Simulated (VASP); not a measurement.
# Li8Ag7 (a cell with a defect) in VASP: single point with PBEsol

Aim: the single point of Li8Ag7 (a cell with a defect) with PBEsol.

Program: VASP 6.6.1. These are calculated values, not measurements. Logs are shortened: lines on timing, memory, paths and dates and some standing lists are left out, and cuts for length are marked.

### Step 1. The cell of the first run

The cell holds a defect, 15 atoms: a = 6.336 Å, b = 6.336 Å, c = 6.336 Å, α = 90.00°, β = 90.00°, γ = 90.00°.

### Step 2. Single point, PBEsol

INCAR reads:

```
  ALGO = Normal
  EDIFF = 1E-6
  ENCUT = 520
  GGA = PS
  ISIF = 2
  ISMEAR = -1
  LASPH = T
  LCHARG = F
  LREAL = Auto
  LWAVE = F
  NBANDS = 64
  NELM = 60
  PREC = Accurate
  SIGMA = 0.05
```

KPOINTS reads:

```
k-points
0
Gamma
  6 6 6
```

POSCAR reads:

```
Li8Ag7
1.0
    6.3360000000      0.0000000000      0.0000000000
    0.0000000000      6.3360000000      0.0000000000
    0.0000000000      0.0000000000      6.3360000000
Ag Li
7 8
Direct
    0.2500000000      0.2500000000      0.2500000000
    0.2500000000      0.2500000000      0.7500000000
    0.2500000000      0.7500000000      0.2500000000
    0.2500000000      0.7500000000      0.7500000000
    0.7500000000      0.2500000000      0.7500000000
    0.7500000000      0.7500000000      0.2500000000
    0.7500000000      0.7500000000      0.7500000000
    0.0000000000      0.0000000000      0.0000000000
    0.0000000000      0.0000000000      0.5000000000
    0.0000000000      0.5000000000      0.0000000000
    0.0000000000      0.5000000000      0.5000000000
    0.5000000000      0.0000000000      0.0000000000
    0.5000000000      0.0000000000      0.5000000000
    0.5000000000      0.5000000000      0.0000000000
    0.5000000000      0.5000000000      0.5000000000
```

Potentials or basis: VASP PAW PBE potentials, release 64 (Ag, Li_sv).

Run with:

```
$ cat potpaw_PBE.64/Ag/POTCAR potpaw_PBE.64/Li_sv/POTCAR > POTCAR
$ mpirun -np 1 vasp_std > vasp.out
```

OUTCAR:

```text
EDIFF = 1E-6
   ENCUT = 520
   GGA = PS
   ISIF = 2
   ISMEAR = -1
   LASPH = T
   LREAL = Auto
   NELM = 60
   PREC = Accurate

 ion  position               nearest neighbor table
   1  0.250  0.250  0.250-   8 2.74   9 2.74  10 2.74  11 2.74  12 2.74  13 2.74  14 2.74  15 2.74
                             2 3.17   3 3.17   2 3.17   3 3.17
   2  0.250  0.250  0.750-   8 2.74   9 2.74  10 2.74  11 2.74  12 2.74  13 2.74  14 2.74  15 2.74
                             5 3.17   1 3.17   4 3.17   1 3.17   4 3.17   5 3.17
   3  0.250  0.750  0.250-   8 2.74   9 2.74  10 2.74  11 2.74  12 2.74  13 2.74  14 2.74  15 2.74
                             6 3.17   1 3.17   4 3.17   4 3.17   1 3.17   6 3.17
   4  0.250  0.750  0.750-   8 2.74   9 2.74  10 2.74  11 2.74  12 2.74  13 2.74  14 2.74  15 2.74
                             7 3.17   2 3.17   3 3.17   3 3.17   2 3.17   7 3.17
   5  0.750  0.250  0.750-   8 2.74   9 2.74  10 2.74  11 2.74  12 2.74  13 2.74  14 2.74  15 2.74
                             2 3.17   7 3.17   7 3.17   2 3.17
   6  0.750  0.750  0.250-   8 2.74   9 2.74  10 2.74  11 2.74  12 2.74  13 2.74  14 2.74  15 2.74
                             3 3.17   7 3.17   7 3.17   3 3.17
   7  0.750  0.750  0.750-   8 2.74   9 2.74  10 2.74  11 2.74  12 2.74  13 2.74  14 2.74  15 2.74
                             6 3.17   4 3.17   5 3.17   6 3.17   5 3.17   4 3.17
   8  0.000  0.000  0.000-   1 2.74   2 2.74   3 2.74   4 2.74   5 2.74   6 2.74   7 2.74
   9  0.000  0.000  0.500-   1 2.74   2 2.74   3 2.74   4 2.74   5 2.74   6 2.74   7 2.74
  10  0.000  0.500  0.000-   1 2.74   2 2.74   3 2.74   4 2.74   5 2.74   6 2.74   7 2.74
  11  0.000  0.500  0.500-   1 2.74   2 2.74   3 2.74   4 2.74   5 2.74   6 2.74   7 2.74
  12  0.500  0.000  0.000-   1 2.74   2 2.74   3 2.74   4 2.74   5 2.74   6 2.74   7 2.74
  13  0.500  0.000  0.500-   1 2.74   2 2.74   3 2.74   4 2.74   5 2.74   6 2.74   7 2.74
  14  0.500  0.500  0.000-   1 2.74   2 2.74   3 2.74   4 2.74   5 2.74   6 2.74   7 2.74
  15  0.500  0.500  0.500-   1 2.74   2 2.74   3 2.74   4 2.74   5 2.74   6 2.74   7 2.74

  LATTYP: Found a simple cubic cell.
 ALAT       =     6.3360000000

  Lattice vectors:

 A1 = (   6.3360000000,   0.0000000000,   0.0000000000)
 A2 = (   0.0000000000,   6.3360000000,   0.0000000000)
 A3 = (   0.0000000000,   0.0000000000,   6.3360000000)

Analysis of symmetry for initial positions (statically):
=====================================================================
 Subroutine PRICEL returns:
 Original cell was already a primitive cell.

 Routine SETGRP: Setting up the symmetry group for a
 simple cubic supercell.

 Subroutine GETGRP returns: Found 48 space group operations
 (whereof  6 operations were pure point group operations)
 out of a pool of 48 trial point group operations.

The static configuration has the point symmetry C_3v.
 The point group associated with its full space group is O_h .

Analysis of symmetry for dynamics (positions and initial velocities):
=====================================================================
 Subroutine PRICEL returns:
 Original cell was already a primitive cell.

 Routine SETGRP: Setting up the symmetry group for a
 simple cubic supercell.

 Subroutine GETGRP returns: Found 48 space group operations
 (whereof  6 operations were pure point group operations)
 out of a pool of 48 trial point group operations.

The dynamic configuration has the point symmetry C_3v.
 The point group associated with its full space group is O_h .

 Subroutine INISYM returns: Found 48 space group operations
 (whereof  6 operations are pure point group operations),
 and found     1 'primitive' translations

----------------------------------------------------------------------------------------

                                     Primitive cell

  volume of cell :     254.3581

  direct lattice vectors                    reciprocal lattice vectors
     6.336000000  0.000000000  0.000000000     0.157828283  0.000000000  0.000000000
     0.000000000  6.336000000  0.000000000     0.000000000  0.157828283  0.000000000
     0.000000000  0.000000000  6.336000000     0.000000000  0.000000000  0.157828283

  length of vectors
     6.336000000  6.336000000  6.336000000     0.157828283  0.157828283  0.157828283

[... 48 lines left out ...]
     0.000000000  0.000000000  0.026304714     0.000000000  0.000000000  0.166666667

  Length of vectors
     0.026304714  0.026304714  0.026304714

  Shift w.r.t. Gamma in fractional coordinates (k-lattice)
     0.000000000  0.000000000  0.000000000

 Subroutine IBZKPT returns following result:
 ===========================================

 Found     20 irreducible k-points:

 Following reciprocal coordinates:
            Coordinates               Weight
  0.000000  0.000000  0.000000      1.000000
  0.166667  0.000000  0.000000      6.000000
  0.333333  0.000000  0.000000      6.000000
  0.500000  0.000000  0.000000      3.000000
  0.166667  0.166667  0.000000     12.000000
  0.333333  0.166667  0.000000     24.000000
[... 12 lines left out ...]
  0.500000  0.500000  0.333333      6.000000
  0.500000  0.500000  0.500000      1.000000
   k-points           NKPTS =     20   k-points in BZ     NKDIM =     20   number of bands    NBANDS=     64
   number of dos      NEDOS =    301   number of ions     NIONS =     15
   total plane-waves  NPLWV = 110592
   dimension x,y,z NGX =    48 NGY =   48 NGZ =   48
   dimension x,y,z NGXF=    96 NGYF=   96 NGZF=   96
   ions per type =               7   8
   NGX,Y,Z   is equivalent  to a cutoff of  12.59, 12.59, 12.59 a.u.
   NGXF,Y,Z  is equivalent  to a cutoff of  25.19, 25.19, 25.19 a.u.
 SYSTEM =  unknown system
   PREC   = accura    normal or accurate (medium, high low for compatibility)
   ISTART =      0    job   : 0-new  1-cont  2-samecut
   ICHARG =      2    charge: 1-file 2-atom 10-const
   ISPIN  =      1    spin polarized calculation?
   LNONCOLLINEAR =      F non collinear calculations
   LSORBIT =      F    spin-orbit coupling
   LASPH  =      T    aspherical Exc in radial PAW
   ENCUT  =  520.0 eV  38.22 Ry    6.18 a.u.  11.78 11.78 11.78*2*pi/ulx,y,z
   NELM   =     60;   NELMIN=  2; NELMDL= -5     # of ELM steps
   EDIFF  = 0.1E-05   stopping-criterion for ELM
   LREAL  =      T    real-space projection
   EDIFFG = 0.1E-04   stopping-criterion for IOM
   NSW    =      0    number of steps for IOM
   IBRION =     -1    ionic relax: 0-MD 1-quasi-New 2-CG
   NFREE  =      0    steps in history (QN), initial steepest desc. (CG)
   ISIF   =      2    stress and relaxation
   ISYM   =      2    0-nonsym 1-usesym 2-fastsym
   POTIM  = 0.5000    time-step for ionic-motion
   TEBEG  =    0.0;   TEEND  =   0.0 temperature during run
   PSTRESS=    0.0 pullay stress
   NELECT =     101.0000    total number of electrons
   NUPDOWN=      -1.0000    fix difference up-down
   EMIN   =  10.00;   EMAX   =-10.00  energy-range for DOS
   EFERMI =   0.00;   METHOD = LEGACY
   ISMEAR =    -1;   SIGMA  =   0.05  broadening in eV -4-tet -1-fermi 0-gaus
   EFERMI_NEDOS =   21; number of points for ismear=-14 and -15
   IALGO  =     38    algorithm
   IMIX   =      4    mixing-type and parameters
     AMIX     =   0.40;   BMIX     =  1.00
     AMIX_MAG =   1.60;   BMIX_MAG =  1.00
  volume/ion in A,a.u.               =      16.96       114.43
  Fermi-wavevector in a.u.,A,eV,Ry     =   1.203280  2.273870 19.699649  1.447883
  Thomas-Fermi vector in A             =   2.339038
   LORBIT       =      0    0 simple, 1 ext, 2 COOP (PROOUT), +10 PAW based schemes
   GGA     = PS    functional components
   LHFCALC =     F    Hartree Fock is set to
   AEXX    =    0.0000 exact exchange contribution
   IVDW    =     0    specifies the selected vdW correction
   LEPSILON=     F    determine dielectric tensor
   LRPA    =     F    only Hartree local field effects (RPA)
 non-spin polarized calculation
  energy-cutoff  :      520.00
  volume of cell :      254.36
 maximum number of plane-waves:      6892
 NGX is ok and might be reduce to    48
   NGX = 23   NGY = 23   NGZ = 23

 number of electron     100.9999949 magnetization

 Free energy of the ion-electron system (eV)
  ---------------------------------------------------
  ext. energy  EPLUGINS =         0.00000000
  ---------------------------------------------------
  free energy    TOTEN  =       -41.01349366 eV

  energy without entropy =      -40.96877119  energy(sigma->0) =      -40.99113243

 E-fermi :   4.3957     XC(G=0):  -9.8056

 val. band max:        4.3670502759   @ k =   0.1667   0.0000   0.0000
 cond. band min:       4.3988861336   @ k =   0.5000   0.1667   0.1667
 fundamental gap:      0.0318358577
 Fermi energy:         4.3956525064

 k-point     1 :       0.0000    0.0000    0.0000
  band No.  band energies     occupation
      1     -40.9377      2.00000
      2     -40.9325      2.00000
      3     -40.9325      2.00000
      4     -40.9325      2.00000
      5     -40.9282      2.00000
      6     -40.9282      2.00000
[... 1289 lines left out ...]
     61       8.4847      0.00000
     62       8.5157      0.00000
 [bands above 62 left out]

------------------------ aborting loop because EDIFF is reached ----------------------------------------

  FORCE on cell =-STRESS in cart. coord.  units (eV):
  Direction    XX          YY          ZZ          XY          YZ          ZX
  --------------------------------------------------------------------------------------
  -------------------------------------------------------------------------------------
  Total       -3.6358570     -3.6358570     -3.6358570     -0.0000000     -0.0000000      0.0000000
  in kB      -22.9019191    -22.9019191    -22.9019191     -0.0000000     -0.0000000      0.0000000
  external PRESSURE =     -22.9019191 kB  Pullay stress =       0.0000000 kB

 VOLUME and BASIS-vectors are now :
 -----------------------------------------------------------------------------
  energy-cutoff  :      520.00
  volume of cell :      254.36
      direct lattice vectors                 reciprocal lattice vectors
     6.336000000  0.000000000  0.000000000     0.157828283  0.000000000  0.000000000
     0.000000000  6.336000000  0.000000000     0.000000000  0.157828283  0.000000000
     0.000000000  0.000000000  6.336000000     0.000000000  0.000000000  0.157828283

 POSITION                                       TOTAL-FORCE (eV/Angst)
 -----------------------------------------------------------------------------------
      1.58400      1.58400      1.58400        -0.000000      0.000000      0.000000
      1.58400      1.58400      4.75200        -0.000000     -0.000000      0.000000
      1.58400      4.75200      1.58400        -0.000000     -0.000000      0.000000
      1.58400      4.75200      4.75200        -0.000000      0.000000      0.000000
      4.75200      1.58400      4.75200        -0.000000      0.000000      0.000000
      4.75200      4.75200      1.58400        -0.000000     -0.000000      0.000000
      4.75200      4.75200      4.75200        -0.000000     -0.000000      0.000000
      0.00000      0.00000      0.00000        -0.020941      0.020941      0.020941
      0.00000      0.00000      3.16800        -0.020941      0.020941     -0.020941
      0.00000      3.16800      0.00000        -0.020941     -0.020941      0.020941
      0.00000      3.16800      3.16800        -0.020941     -0.020941     -0.020941
      3.16800      0.00000      0.00000         0.020941      0.020941      0.020941
      3.16800      0.00000      3.16800         0.020941      0.020941     -0.020941
      3.16800      3.16800      0.00000         0.020941     -0.020941      0.020941
      3.16800      3.16800      3.16800         0.020941     -0.020941     -0.020941
 -----------------------------------------------------------------------------------
    total drift:                                0.000000      0.000000      0.000000

  FREE ENERGIE OF THE ION-ELECTRON SYSTEM (eV)
  ---------------------------------------------------
  free  energy   TOTEN  =       -41.0134936583 eV

  energy  without entropy=      -40.9687711919  energy(sigma->0) =      -40.99113243
```

It took 8 min on 1 thread of Intel Xeon Platinum 8259CL at 2.50GHz (Skylake/Cascade Lake), shared host; peak memory 0.44 GiB.

Results:

```
Free energy            : -41.0135 eV
Largest force          : 0.036 eV/Å
Band gap on the k mesh : zero (an odd number of electrons rules out a gap without spin polarisation)
```

Forces on the atoms (eV/Å):
```
Ag   0.000  0.000  0.000
Ag   0.000  0.000  0.000
Ag   0.000  0.000  0.000
Ag   0.000  0.000  0.000
Ag   0.000  0.000  0.000
Ag   0.000  0.000  0.000
Ag   0.000  0.000  0.000
Li  -0.021  0.021  0.021
Li  -0.021  0.021 -0.021
Li  -0.021 -0.021  0.021
Li  -0.021 -0.021 -0.021
Li   0.021  0.021  0.021
Li   0.021  0.021 -0.021
Li   0.021 -0.021  0.021
Li   0.021 -0.021 -0.021
```

Caveat: the cutoff is under 1.25 times the usual one of these potentials, so pressure, stress and relaxed cells hold a basis-set (Pulay) error; the PAW data sets were made with another functional, which shifts forces and pressure a little.

The gap in the log of VASP goes by the Fermi energy; the results here count the filled bands.